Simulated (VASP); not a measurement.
The system is TlSn.

```
CELL_PARAMETERS angstrom
3.61473 0.00000 0.00000
0.00000 3.61473 0.00000
0.00000 0.00000 4.37500
ATOMIC_POSITIONS crystal
Tl 0.00000 0.00000 0.00000
Sn 0.50000 0.50000 0.50000
```

* Program: VASP 6.6.1
* Task: relaxation of cell and atoms
* Functional: LAK
* Potentials or basis: VASP PAW PBE potentials, release 64 (Tl_d, Sn_d)
* Cutoff: 600 eV
* k mesh: 7 × 7 × 6
* Occupations: methfessel-paxton, width 0.1 eV
* Spin: no spin polarisation

At the start: pressure 5.4 GPa; volume 28.58 Å³/atom.

Task: How do energy, volume and symmetry change on relaxing?

Result: Over 14 steps the energy falls by 142.0 meV/atom and the volume is 32.94 Å³/atom (+15.3 %); space group P4/mmm (No. 123, to 0.05 Å).

The path:
| step | energy change (eV) | largest force (eV/Å) | pressure (GPa) | volume (Å³) |
| --- | --- | --- | --- | --- |
| 1 | 0.0000 | 0.0000 | 5.42 | 57.16 |
| 2 | -0.1366 | 0.0000 | 0.40 | 65.54 |
| 3 | -0.1376 | 0.0000 | -0.10 | 66.82 |
| 4 | -0.1377 | 0.0000 | -0.03 | 66.62 |
| 5 | -0.1510 | 0.0000 | -0.15 | 66.98 |
| 6 | -0.1937 | 0.0000 | -0.45 | 67.77 |
| 7 | -0.2620 | 0.0000 | -1.14 | 69.04 |
| 8 | -0.2678 | 0.0000 | -1.31 | 69.39 |
| 9 | -0.2763 | 0.0000 | -0.83 | 68.04 |
| 10 | -0.2769 | 0.0000 | -0.73 | 67.74 |
| 11 | -0.2813 | 0.0000 | -0.45 | 66.99 |
| 12 | -0.2833 | 0.0000 | -0.20 | 66.38 |
| 13 | -0.2831 | 0.0000 | 0.33 | 65.17 |
| 14 | -0.2840 | 0.0000 | 0.01 | 65.88 |

Final structure:
```xyz
2
Lattice="3.5260 0.0000 0.0000 0.0000 3.5260 0.0000 0.0000 0.0000 5.2992" Properties=species:S:1:pos:R:3 pbc="T T T"
Tl    0.0000    0.0000    0.0000
Sn    1.7630    1.7630    2.6496
```

Caveat: the volume moved by over 15 % at a fixed basis, so the end points are rough; the PAW data sets were made with another functional, which shifts forces and pressure a little; the volume moved by +15 % from the deposited cell, more than functionals usually miss.

Time and hardware: the LAK cell relaxation behind this (2 atoms in its input) took 25 min (wall time) on one MPI rank of Intel Xeon Platinum 8488C (Sapphire Rapids). Launch command: `mpirun -np 1 vasp_std > vasp.out`. The host was shared with other jobs, which can slow a run.
